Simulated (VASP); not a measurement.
## SnF2: NMR shieldings

What are the shielding tensors of SnF2? The cell has space group P2_12_12_1. The start is a cell from a database of measured crystal structures.

Program: VASP 6.6.1. Level of theory: LDA; plane waves and PAW (Sn_d, F), in the first sound run; inputs show where later runs differ. Results are calculated unless marked as measured.

### 1. Starting point

It takes space group P2_12_12_1 (No. 19, orthorhombic). Conventional cell: a = 4.989 Å, b = 5.139 Å, c = 8.478 Å, α = 90.00°, β = 90.00°, γ = 90.00°. Nearest to Sn lie 4 F at 1.89 to 2.41 Å. F has 2 Sn at 2.40 to 2.41 Å nearest. Nearest to F lie 2 Sn at 1.89 to 2.26 Å. Farther neighbours and most contacts between anions are not listed.

### 2. Ground state

Linear response needs an insulator, so the gap is checked first.

Contents of INCAR:

```
SYSTEM = SnF2
PREC = Accurate
ENCUT = 520
EDIFF = 1E-07
NELM = 100
ISMEAR = 0
SIGMA = 0.01
LREAL = .FALSE.
ALGO = Normal
GGA = CA
NBANDS = 69
LORBIT = 11
LWAVE = .FALSE.
LCHARG = .FALSE.
KPAR = 4
```

Contents of POSCAR:

```
SnF2
1.0
    4.9889000000      0.0000000000      0.0000000000
    0.0000000000      5.1392000000      0.0000000000
    0.0000000000      0.0000000000      8.4777000000
Sn F
4 8
Direct
    0.7260000000      0.5230000000      0.3700000000
    0.7740000000      0.4770000000      0.8700000000
    0.2260000000      0.9770000000      0.6300000000
    0.2740000000      0.0230000000      0.1300000000
    0.6220000000      0.7020000000      0.1150000000
    0.8780000000      0.2980000000      0.6150000000
    0.1220000000      0.7980000000      0.8850000000
    0.3780000000      0.2020000000      0.3850000000
    0.4590000000      0.6630000000      0.5040000000
    0.0410000000      0.3370000000      0.0040000000
    0.9590000000      0.8370000000      0.4960000000
    0.5410000000      0.1630000000      0.9960000000
```

Contents of KPOINTS:

```
Automatic mesh
0
Gamma
4 4 3
0 0 0
```

Potentials, in the order of the species: Sn_d and F (PBE family, release 64).

Started as:

```
$ mpirun -np 4 vasp_std
```

The runs that follow: shielding tensors. Settings of the main run: PAW datasets (Sn_d, F), PAW release LDA 64, 6×6×4 k-mesh, ENCUT 520 eV, ISMEAR 0, SIGMA 0.01 eV.

What does the calculation give for the Sn, isotropic shielding; and F, isotropic shielding?

At LDA the isotropic shieldings are Sn 3479.9 ppm; F 83.7, 177.5 ppm. The widest tensor is that of Sn1, with a span (largest less smallest principal value) of 757 ppm. The largest field gradient is Vzz = -296 V/Å² at Sn1.

```
Sn, isotropic shielding : 3479.9 ppm
F, isotropic shielding  : 83.7, 177.5 ppm
```

Shifts were not obtained, since a shift is the shielding of a reference compound, computed alike, less these values; differences between sites of one element need no reference, and the more shielded site has the lower shift. The G = 0 term is the part set by the sample's shape, taken here for a sphere. Spin-orbit effects on the shifts of and near heavy atoms are left out. No finer mesh was run. The cell has space group P2_12_12_1. The given cell is kept, although it stands at +3.3 GPa at LDA and ENCUT = 520 eV, which holds the mismatch of the given cell with this functional and any basis-set error. The atoms weren't relaxed and carry forces of up to 3.2 eV/Å at LDA in the first shielding run, so the numbers belong to the given coordinates, and a relaxation would change them. So large a force or stress means that the entry has faulty coordinates, and the values can't be taken for those of the compound.

Run times and hardware (VASP, LDA, SnF2, 12 atoms, cutoff 520 eV), all on 4 MPI ranks of AMD EPYC 9R45 (Zen 5), shared host:

| run | k-mesh | wall time |
| --- | --- | --- |
| SCF | 4×4×3 | 47 s |
| NMR shieldings and field gradients | 6×6×4 | 65 min |

[Lines on the potential files, build, host, timing and source positions are cut from VASP's logs without a mark.]

[Logs are printed without paths, hosts, clocks, repeated set-up lines and the standing remarks that a program may print on its own settings, such as how far it seeks lower states.]

[Hosts, paths, dates, database ids (printed as entryN), source tags and the programs' standing remarks are cut or masked in the printed files.]
